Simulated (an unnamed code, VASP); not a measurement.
# CeFe4P12: VASP beside the unnamed code, part 2 of 2

One calculation is typed for both programs; each brings its own data sets. How far apart do they land? The cell is taken from a series of runs on this material, whose earlier steps may have relaxed, scaled, displaced or heated it; both programs get it as it stands.

VASP 6.6.1 and the unnamed code.

So far: The structure; VASP: single point, LDA.

## (3) the unnamed code: single point, LDA

Level of this step: the unnamed code beside VASP: Kohn-Sham DFT, plane waves, LDA (unnamed code).

The unnamed code runs on its PAW soft_1 files.

The same cell, functional (in two slightly different forms) and mesh now go to the unnamed code, which takes its cutoff from its data sets.

input.yaml reads:

```yaml
crystal:
  lattice:
    - [-3.8517354262, 3.8517354262, 3.8517354262]
    - [3.8517354262, -3.8517354262, 3.8517354262]
    - [3.8517354262, 3.8517354262, -3.8517354262]
  atoms:
    - { symbol: Ce, position: [0.0, 0.0, 0.0] }
    - { symbol: Fe, position: [0.0, 0.0, 0.5] }
    - { symbol: Fe, position: [0.0, 0.5, 0.0] }
    - { symbol: Fe, position: [0.5, 0.5, 0.5] }
    - { symbol: Fe, position: [0.5, 0.0, 0.0] }
    - { symbol: P, position: [0.1975218438, 0.3502778115, 0.8472440323] }
    - { symbol: P, position: [0.3502778115, 0.8472440323, 0.1975218438] }
    - { symbol: P, position: [0.5030337792, 0.3502778115, 0.1527559677] }
    - { symbol: P, position: [0.6497221885, 0.8472440323, 0.4969662208] }
    - { symbol: P, position: [0.4969662208, 0.6497221885, 0.8472440323] }
    - { symbol: P, position: [0.6497221885, 0.1527559677, 0.8024781562] }
    - { symbol: P, position: [0.8472440323, 0.1975218438, 0.3502778115] }
    - { symbol: P, position: [0.8024781562, 0.6497221885, 0.1527559677] }
    - { symbol: P, position: [0.3502778115, 0.1527559677, 0.5030337792] }
    - { symbol: P, position: [0.8472440323, 0.4969662208, 0.6497221885] }
    - { symbol: P, position: [0.1527559677, 0.5030337792, 0.3502778115] }
    - { symbol: P, position: [0.1527559677, 0.8024781562, 0.6497221885] }
kpoints:
  mp_grid: { grid: [4, 4, 4] }
  band_path:
    path:
      - [[0.0, 0.0, 0.0], [0.5, -0.5, 0.5], [0.0, 0.0, 0.5], [0.0, 0.0, 0.0], [0.25, 0.25, 0.25], [0.5, -0.5, 0.5]]
      - [[0.25, 0.25, 0.25], [0.0, 0.0, 0.5]]
    npoints: 6
scf:
  occupations: { method: fixed }
  n_extra_bands: 21
hamiltonian:
  xc: lda
  pseudopotentials: { kind: paw, paw: { folder: soft_1 }, xc_functional: pbe }
output:
  optics:
    e_range: [0, 6]
    de: 0.025
    sigma: 0.1
    nscf_kmesh: { grid: [4, 4, 4] }
    kdotp_interpolation: "on"
    bands: { spectra_wanted_up_to: 6 }
  write_bands: true
```

Started as:

```
$ dft run input.yaml --threads 8 --pin off --max-ram 24576MiB --backend cpu --events-out ev --progress --plain --runs-dir out
```

Numbers of over 12 decimals in the logs are rounded to 6 here.

The program printed:

```text
scf.n_extra_bands = 21 over 68 filled bands (N_el = 136.0): the run solves 89 bands
Engine: dft, x86_64-unknown-linux-gnu
Pseudopotentials: kind: paw
Pseudopotential: Ce, paw, valence charge 12, recommended cutoff 420 eV (normal), soft_1/Ce.paw
Pseudopotential: Fe, paw, valence charge 16, recommended cutoff 420 eV (normal), soft_1/Fe.paw
Pseudopotential: P, paw, valence charge 5, recommended cutoff 420 eV (normal), soft_1/P.paw
Functional definition: SPW92
  exchange = slater_x
  correlation = pw_c
Crystal: 17 atoms, lattice volume = 228.575 Å³
Basis set: ecut = 420 eV, 4417 PW (Γ)
Bands: 89, of which v1, the nominal top of the filled ones, is band 68 counted from 1 (67 counted from 0)
Symmetry: 24 space group operations
Space group: Im-3 (ITA 204), of the structure as read, at distance tolerance 6.1e-5 Å
k-points: 8 of 64
Non-local potential: Ce, projectors of the file, l = 0: 3, l = 1: 2, l = 2: 2, l = 3: 3
Non-local potential: Fe, projectors of the file, l = 0: 3, l = 1: 2, l = 2: 3, l = 3: 1
Non-local potential: P, projectors of the file, l = 0: 2, l = 1: 2, l = 2: 1
PAW form: soft (Blöchl's): semilocal exchange-correlation on the pseudo side does not see the compensation charge
PAW frozen core: Ce, regenerated for the run's functional, and the local potential with it (the file was generated under x = pbe(κ = 0.804, μ = 0.219515), c = pbe(β = 0.066725))
PAW frozen core: Fe, regenerated for the run's functional, and the local potential with it (the file was generated under x = pbe(κ = 0.804, μ = 0.219515), c = pbe(β = 0.066725))
PAW frozen core: P, regenerated for the run's functional, and the local potential with it (the file was generated under x = pbe(κ = 0.804, μ = 0.219515), c = pbe(β = 0.066725))
PAW one-centre angular grid: Ce, 590 points (default); XC on 64 Gauss nodes
PAW one-centre angular grid: Fe, 590 points (default); XC on 64 Gauss nodes
PAW one-centre angular grid: P, 110 points (default); XC on 64 Gauss nodes
Initial density: superposition of atomic densities (chi_scale 0.1, normalization cell, long waves kept (reshape's long-wave potential 0.01 eV rms))
Initial wavefunctions: pseudopotential atomic-orbital guess
Functional: x = slater, c = lda
SCF iter   1: F=—  HF=-32824.035665 eV  |F-HF|=—  |Δ(HF+E_count)|=         —  Δρ=4.11e-1  dr2=6.94e2  ethr=3.10e-3  ⟨swp⟩=4.4  Hψ=2416  notcnv=0  defer=137
preconditioner: auto → Resta (q_TF=auto, 2.502 Å⁻¹)  ε∞=12.0  [insulator: Δε(μ)=0.000 eV  Ē_g=7.495 eV  n_scr=54 (ndim 8)  ℏωp=24.8 eV  f_vac=0.000  ε∞_Penn≈12.0]
SCF iter   2: F=—  HF=-32891.587199 eV  |F-HF|=—  |Δ(HF+E_count)|=    6.76e1  Δρ=2.81e-1  dr2=2.00e2  ethr=3.10e-3  ⟨swp⟩=6.2  Hψ=2594  notcnv=0  defer=140
SCF iter   3: F=—  HF=-32845.271137 eV  |F-HF|=—  |Δ(HF+E_count)|=    4.63e1  Δρ=1.84e-1  dr2=1.12e2  ethr=3.10e-3  ⟨swp⟩=4.9  Hψ=1936  notcnv=0  defer=134
SCF iter   4: F=—  HF=-32833.657091 eV  |F-HF|=—  |Δ(HF+E_count)|=    1.16e1  Δρ=1.43e-1  dr2=6.47e1  ethr=3.10e-3  ⟨swp⟩=3.9  Hψ=1346  notcnv=0  defer=139
SCF iter   5: F=—  HF=-32809.280566 eV  |F-HF|=—  |Δ(HF+E_count)|=    2.44e1  Δρ=7.84e-2  dr2=1.92e1  ethr=3.10e-3  ⟨swp⟩=3.4  Hψ=1705  notcnv=0  defer=138
SCF iter   6: F=—  HF=-32970.024949 eV  |F-HF|=—  |Δ(HF+E_count)|=    1.61e2  Δρ=7.96e-1  dr2=2.31e3  ethr=3.10e-3  ⟨swp⟩=7.8  Hψ=3593  notcnv=0  defer=126  recentre
SCF iter   7: F=—  HF=-32804.144270 eV  |F-HF|=—  |Δ(HF+E_count)|=    1.66e2  Δρ=6.53e-2  dr2=1.83e1  ethr=3.10e-3  ⟨swp⟩=5.9  Hψ=2080  notcnv=0  defer=126
SCF iter   8: F=—  HF=-32808.388395 eV  |F-HF|=—  |Δ(HF+E_count)|=    4.24e0  Δρ=4.91e-1  dr2=8.72e2  ethr=3.10e-3  ⟨swp⟩=2.4  Hψ=981  notcnv=0  defer=115  recentre
SCF iter   9: F=—  HF=-32804.783311 eV  |F-HF|=—  |Δ(HF+E_count)|=    3.61e0  Δρ=1.52e-1  dr2=8.65e1  ethr=3.10e-3  ⟨swp⟩=2.0  Hψ=846  notcnv=0  defer=117
SCF iter  10: F=—  HF=-32803.581198 eV  |F-HF|=—  |Δ(HF+E_count)|=    1.20e0  Δρ=9.43e-3  dr2=1.39e-1  ethr=3.10e-3  ⟨swp⟩=3.6  Hψ=905  notcnv=0  defer=119
[...]
SCF iter  22: F=—  HF=-32803.531318 eV  |F-HF|=—  |Δ(HF+E_count)|=   2.68e-3  Δρ=1.10e-3  dr2=3.97e-3  ethr=2.20e-5  ⟨swp⟩=2.9  Hψ=771  notcnv=0  defer=145
SCF iter  23: F=—  HF=-32803.531126 eV  |F-HF|=—  |Δ(HF+E_count)|=   1.93e-4  Δρ=2.57e-4  dr2=2.08e-4  ethr=2.92e-6  ⟨swp⟩=2.9  Hψ=675  notcnv=0  defer=144
SCF iter  24: F=—  HF=-32803.531127 eV  |F-HF|=—  |Δ(HF+E_count)|=   9.37e-7  Δρ=1.16e-4  dr2=2.85e-5  ethr=1.53e-7  ⟨swp⟩=2.0  Hψ=814  notcnv=0  defer=133
SCF iter  25: F=—  HF=-32803.531152 eV  |F-HF|=—  |Δ(HF+E_count)|=   2.53e-5  Δρ=5.83e-5  dr2=1.13e-5  ethr=2.10e-8  ⟨swp⟩=2.0  Hψ=861  notcnv=0  defer=115
SCF iter  26: F=—  HF=-32803.530996 eV  |F-HF|=—  |Δ(HF+E_count)|=   1.56e-4  Δρ=5.29e-6  dr2=6.50e-8  ethr=8.28e-9  ⟨swp⟩=1.1  Hψ=689  notcnv=0  defer=111
SCF iter  27: F=—  HF=-32803.530996 eV  |F-HF|=—  |Δ(HF+E_count)|=   4.98e-9  Δρ=1.33e-6  dr2=4.16e-9  ethr=4.78e-11  ⟨swp⟩=2.2  Hψ=996  notcnv=0  defer=111
SCF iter  28: F=—  HF=-32803.530996 eV  |F-HF|=—  |Δ(HF+E_count)|=  4.80e-10  Δρ=1.68e-6  dr2=7.28e-9  ethr=3.06e-12  ⟨swp⟩=2.0  Hψ=945  notcnv=0  defer=111
SCF iter  29: F=—  HF=-32803.530996 eV  |F-HF|=—  |Δ(HF+E_count)|=  4.37e-10  Δρ=1.57e-7  dr2=7.34e-11  ethr=3.06e-12  ⟨swp⟩=2.0  Hψ=824  notcnv=0  defer=111
SCF iter  30: F=—  HF=-32803.530996 eV  |F-HF|=—  |Δ(HF+E_count)|=    0.00e0  Δρ=1.11e-7  dr2=3.53e-11  ethr=1.00e-12  ⟨swp⟩=1.0  Hψ=611  notcnv=0  defer=111
SCF iter  31: F=-32803.530996 eV  HF=-32803.530996 eV  |F-HF|=7.28e-12  |Δ(HF+E_count)|=    0.00e0  Δρ=7.94e-9  dr2=1.83e-13  ethr=1.00e-12  ⟨swp⟩=12.9  Hψ=3784  notcnv=0
SCF 1 converged in 31 iterations: F = -32803.530996 eV  dr2 = 1.83e-13
  greatest PAW one-centre occupation: 1.000 electrons in one spin orbital (limit 2), on the Fe atom at site 2 (counted from 0), in its partial waves of l = 0
NSCF: frozen V_eff on 38 k-points
NSCF: frozen V_eff on 8 k-points
output.optics: what the bands over the 105 summed would add to eps1, eps2 and the energy-loss function is held between a lower and an upper bound (15 Lanczos steps). eps1, eps2 and their loss function (loss_summed_bands) are given on every row as the summed bands alone make them. Along an axis, on a row where the two bounds hold the loss function to about 1 % of the greater of itself and 0.5 % of |1/eps|, its cell (loss_completed) is given, with the completed eps1 and eps2 that it is formed of (a cell that is left empty reads nan in the table and null in the record). The two bounds hold it so along every axis on all 241 rows up to 6.000 eV. [rest of the remark cut]
SCF converged after 31 iterations
Free energy (F): -32803.530996 eV
Harris-Foulkes:  -32803.530996 eV  (|F-HF|=7.28e-12)
Internal energy: -32803.530996 eV  (E = F + TS)
E sigma→0 (E₀):  -32803.530996 eV
Fermi energy:    13.317859 eV
--- Per-component energies (eV) ---
  E_band       = -764.959492
  E_kinetic    = 2447.276985
  E_local      = -13405.583266  (includes V_loc(G=0)·N_el)
  E_nonlocal   = 1673.600934
  E_hartree    = 5760.222583
  E_xc         = -1480.604648
  E_vxc        = -1512.791621  (∫ρ·V_xc dr)
  E_paw        = -17034.718191  (= ΣΔE_a)
  E_vpaw       = -1487.904028  (= ΣTr[D̂ρ^β])
  E_aug_tail   = -0.003656  (compensation charges beyond the density's cutoff)
  E_ewald      = -10767.170627
  E_core_change = 3.448890  (= ΣΔE_core)
  E_smearing   = -0.000000  (= −TS)
  E_closure    = -0.000000  (closes the sum)
  Σ components = -32803.530996   (vs F -32803.530996, Δ=0.00e0)
--- Band table (eV; the first three rows and the last of 8) ---
  k-point 0: bands = [... 64 lower, 12.8132, 12.8132, 13.2859, 13.3179, 13.8233, 13.8233, 13.8233, 13.9185, ... 17 higher]
  k-point 1: bands = [... 64 lower, 12.6245, 12.7134, 12.9441, 12.9722, 13.7840, 13.8068, 13.8418, 13.9047, ... 17 higher]
  k-point 2: bands = [... 64 lower, 12.6902, 12.7089, 12.7276, 12.8923, 13.7474, 13.7965, 13.8564, 13.9539, ... 17 higher]
  k-point 7: bands = [... 64 lower, 12.4965, 12.6220, 12.6220, 12.6220, 13.8465, 13.8465, 13.8465, 13.9423, ... 17 higher]
```

Run time: 31 s. Hardware: 8 threads of Intel Xeon 6975P-C (Granite Rapids), shared host; peak memory 2 GiB.

## (4) Differences

Known differences besides the potentials themselves: fixed occupations in the unnamed code, narrow Gaussian smearing in VASP; the data sets hold 136 valence electrons in the unnamed code (on its PAW soft_1 files) and 104 in VASP; the cutoff is 420 eV in the unnamed code and 520 eV in VASP; VASP's log shows a relativistic correction to its local exchange, the unnamed code's none. Total energies have different zeros and are not compared.

The two programs side by side:

```tsv
quantity	unnamed code	VASP	difference
gap on the k mesh (eV)	0.430	0.414	+0.015
```

A gap on the mesh is an upper bound, since the band edges may lie between its points. VASP's last cycles still show a density residual of 4e-02, so its state may not be settled.

## (5) the unnamed code: single point, r2SCAN

A single point takes one fixed geometry, so differences don't come from the geometry; what else differs is listed under the comparison.

The cell is taken from a series of runs on this material, whose earlier steps may have relaxed, scaled, displaced or heated it; both programs get it as it stands.

input.yaml: that of step 3 with these lines changed.

```diff
@@ -34,4 +34,4 @@
 hamiltonian:
-  xc: lda
-  pseudopotentials: { kind: paw, paw: { folder: soft_1 }, xc_functional: pbe }
+  xc: r2scan
+  pseudopotentials: { kind: paw, paw: { folder: soft_1 } }
 output:
```

The program printed:

```text
[...]
Crystal: 17 atoms, lattice volume = 228.575 Å³
Basis set: ecut = 500 eV, 5775 PW (Γ), exchange–correlation on 200×200×200 points (64 copies of the dense FFT grid, shifted against one another)
Bands: 89, of which v1, the nominal top of the filled ones, is band 68 counted from 1 (67 counted from 0)
Symmetry: 24 space group operations
[...]
k-points: 8 of 64
[...]
--- Band table (eV; the first three rows and the last of 8) ---
  k-point 0: bands = [... 64 lower, 12.9536, 12.9536, 13.4313, 13.5122, 14.1438, 14.1438, 14.1438, 14.3037, ... 17 higher]
  k-point 1: bands = [... 64 lower, 12.7617, 12.8524, 13.0691, 13.1848, 14.1225, 14.1384, 14.2156, 14.2928, ... 17 higher]
  k-point 2: bands = [... 64 lower, 12.8398, 12.8437, 12.8536, 13.0208, 14.0913, 14.1352, 14.2813, 14.3100, ... 17 higher]
  k-point 7: bands = [... 64 lower, 12.6091, 12.8618, 12.8618, 12.8618, 14.1629, 14.1629, 14.1629, 14.3297, ... 17 higher]
[key lines of the parts left out:]
SCF converged after 19 iterations
Free energy (F): -33653.442108 eV
Fermi energy:    13.512234 eV
```

Run time: 47 s. Hardware: 8 threads of Intel Xeon 6975P-C (Granite Rapids), shared host; peak memory 2.5 GiB.

## (6) VASP: single point, r2SCAN

The same cell, functional and mesh now go to VASP, with its own data sets.

INCAR reads:

```
SYSTEM = CeFe4P12
PREC = Accurate
ENCUT = 800
EDIFF = 1E-06
NELM = 200
ISMEAR = 0
SIGMA = 0.01
LREAL = .FALSE.
ALGO = Normal
METAGGA = R2SCAN
LASPH = .TRUE.
NBANDS = 69
LORBIT = 11
LWAVE = .FALSE.
LCHARG = .FALSE.
ISIF = 2
GGA_COMPAT = .FALSE.
EFERMI = MIDGAP
LMAXMIX = 6
LMIXTAU = .TRUE.
KPAR = 4
```

POSCAR reads:

```
CeFe4P12
1.0
   -3.8517354262      3.8517354262      3.8517354262
    3.8517354262     -3.8517354262      3.8517354262
    3.8517354262      3.8517354262     -3.8517354262
Ce Fe P
1 4 12
Direct
    0.0000000000      0.0000000000      0.0000000000
    0.0000000000      0.0000000000      0.5000000000
    0.0000000000      0.5000000000      0.0000000000
    0.5000000000      0.5000000000      0.5000000000
    0.5000000000      0.0000000000      0.0000000000
    0.1975218438      0.3502778115      0.8472440323
    0.3502778115      0.8472440323      0.1975218438
    0.5030337792      0.3502778115      0.1527559677
    0.6497221885      0.8472440323      0.4969662208
    0.4969662208      0.6497221885      0.8472440323
    0.6497221885      0.1527559677      0.8024781562
    0.8472440323      0.1975218438      0.3502778115
    0.8024781562      0.6497221885      0.1527559677
    0.3502778115      0.1527559677      0.5030337792
    0.8472440323      0.4969662208      0.6497221885
    0.1527559677      0.5030337792      0.3502778115
    0.1527559677      0.8024781562      0.6497221885
```

KPOINTS reads:

```
Automatic mesh
0
Gamma
4 4 4
0 0 0
```

PAW data sets: Ce, Fe and P (PBE family, release 64).

Started as:

```
$ mpirun -np 4 vasp_std
```

The program printed:

```text
[banner, memory and clock lines left out]
running    4 mpi-ranks, on    1 nodes
[...]
[... a notice as in an earlier step ...]

 [... a notice as in an earlier step ...]

 LDA part: xc-table for (None), standard interpolation
 POSCAR, INCAR and KPOINTS ok, starting setup
[...]
entering main loop
       N       E                     dE             d eps       ncg     rms          rms(c)
DAV:   1     0.100675451507E+04    0.10068E+04   -0.57221E+04  1104   0.231E+03
DAV:   2    -0.261490336253E+02   -0.10329E+04   -0.98403E+03  1104   0.497E+02
DAV:   3    -0.215411855197E+03   -0.18926E+03   -0.16971E+03  1347   0.199E+02
DAV:   4    -0.234700143083E+03   -0.19288E+02   -0.18619E+02  1560   0.641E+01
[...]
DAV:  32    -0.206075151534E+03    0.23836E-04   -0.22291E-05  1065   0.271E-02    0.281E-02
DAV:  33    -0.206075146086E+03    0.54479E-05   -0.12427E-05  1177   0.201E-02    0.133E-02
DAV:  34    -0.206075145702E+03    0.38414E-06   -0.22490E-06   905   0.727E-03
   1 F= -.20607515E+03 E0= -.20607515E+03  d E =0.000000E+00
```

From OUTCAR (step 6):

```text
  Total        5.2513096      5.2513096      5.2513096      0.0000000     -0.0000000      0.0000000
  in kB       36.8085640     36.8085640     36.8085640      0.0000000     -0.0000000      0.0000000
  external PRESSURE =      36.8085640 kB  Pullay stress =       0.0000000 kB

 POSITION                                       TOTAL-FORCE (eV/Angst)
 -----------------------------------------------------------------------------------
      0.00000      0.00000      0.00000        -0.000000      0.000000      0.000000
      1.92587      1.92587     -1.92587        -0.000000      0.000000      0.000000
      1.92587     -1.92587      1.92587        -0.000000      0.000000      0.000000
      1.92587      1.92587      1.92587        -0.000000      0.000000      0.000000
     -1.92587      1.92587      1.92587        -0.000000      0.000000      0.000000
      3.85174      2.67498     -1.15338         0.000000      0.216914      0.243242
      2.67498     -1.15338      3.85174         0.216914      0.243242      0.000000
     -0.00000      1.17675      2.69835        -0.000000     -0.216914      0.243242
      2.67498      1.15338      3.85174         0.216914     -0.243242      0.000000
      3.85174      2.67498      1.15338        -0.000000      0.216914     -0.243242
      1.17675      5.00512      0.00000        -0.216914     -0.243242      0.000000
     -1.15338      3.85174      2.67498         0.243242      0.000000      0.216914
      0.00000      1.17675      5.00512        -0.000000     -0.216914     -0.243242
      1.17675      2.69835      0.00000        -0.216914      0.243242      0.000000
[...]
-----------------------------------------------------------------------------------
    total drift:                                0.000000      0.000000     -0.000000

  FREE ENERGIE OF THE ION-ELECTRON SYSTEM (eV)
  ---------------------------------------------------
  free  energy   TOTEN  =      -206.0751457019 eV

  energy  without entropy=     -206.0751457019  energy(sigma->0) =     -206.07514570

[... 1 part as in an earlier step ...]

[... 2 further parts left out ...]
[key lines of the parts left out:]
E-fermi :   9.5211
```

The run ends at a pressure of 3.68 GPa, with forces up to 0.33 eV/Å.

## (7) Comparison

What differs besides the data sets and the points named for the pairs above, as far as they apply: VASP keeps PBE cores, the unnamed code makes them for the functional; the data sets hold 136 valence electrons in the unnamed code (on its PAW soft_1 files) and 104 in VASP; the cutoff is 500 eV in the unnamed code and 800 eV in VASP. Total energies have different zeros and are not compared.

Compared:

```tsv
quantity	unnamed code	VASP	difference
gap on the k mesh (eV)	0.579	0.589	-0.010
```

A gap on the mesh is an upper bound, since the band edges may lie between its points.

## (8) Outcome

```yaml
difference_in_gap_on_the_k_mesh_single_point_lda: 0.015 eV
difference_in_gap_on_the_k_mesh_single_point_r2scan: -0.0097 eV
```

What this shows: The difference in gap on the k mesh is 0.015 eV (single point, LDA), within the 0.08 eV picked in this series as the mark of a large difference. The data sets hold unlike numbers of valence electrons (136 in the unnamed code and 104 in VASP), so part of the differences may come from the potentials. How closely two codes agree says nothing of how well the functional describes the real material.

[Lines on the potential files, build, host, timing and source positions are cut from VASP's logs without a mark.]

[Logs are printed without paths, hosts, clocks, repeated set-up lines and the standing remarks that a program may print on its own settings, such as how far it seeks lower states.]

[Hosts, paths, dates, database ids (printed as entryN), source tags and the programs' standing remarks are cut or masked in the printed files.]

[VASP runs that did not converge can be left out without a line of their own.]
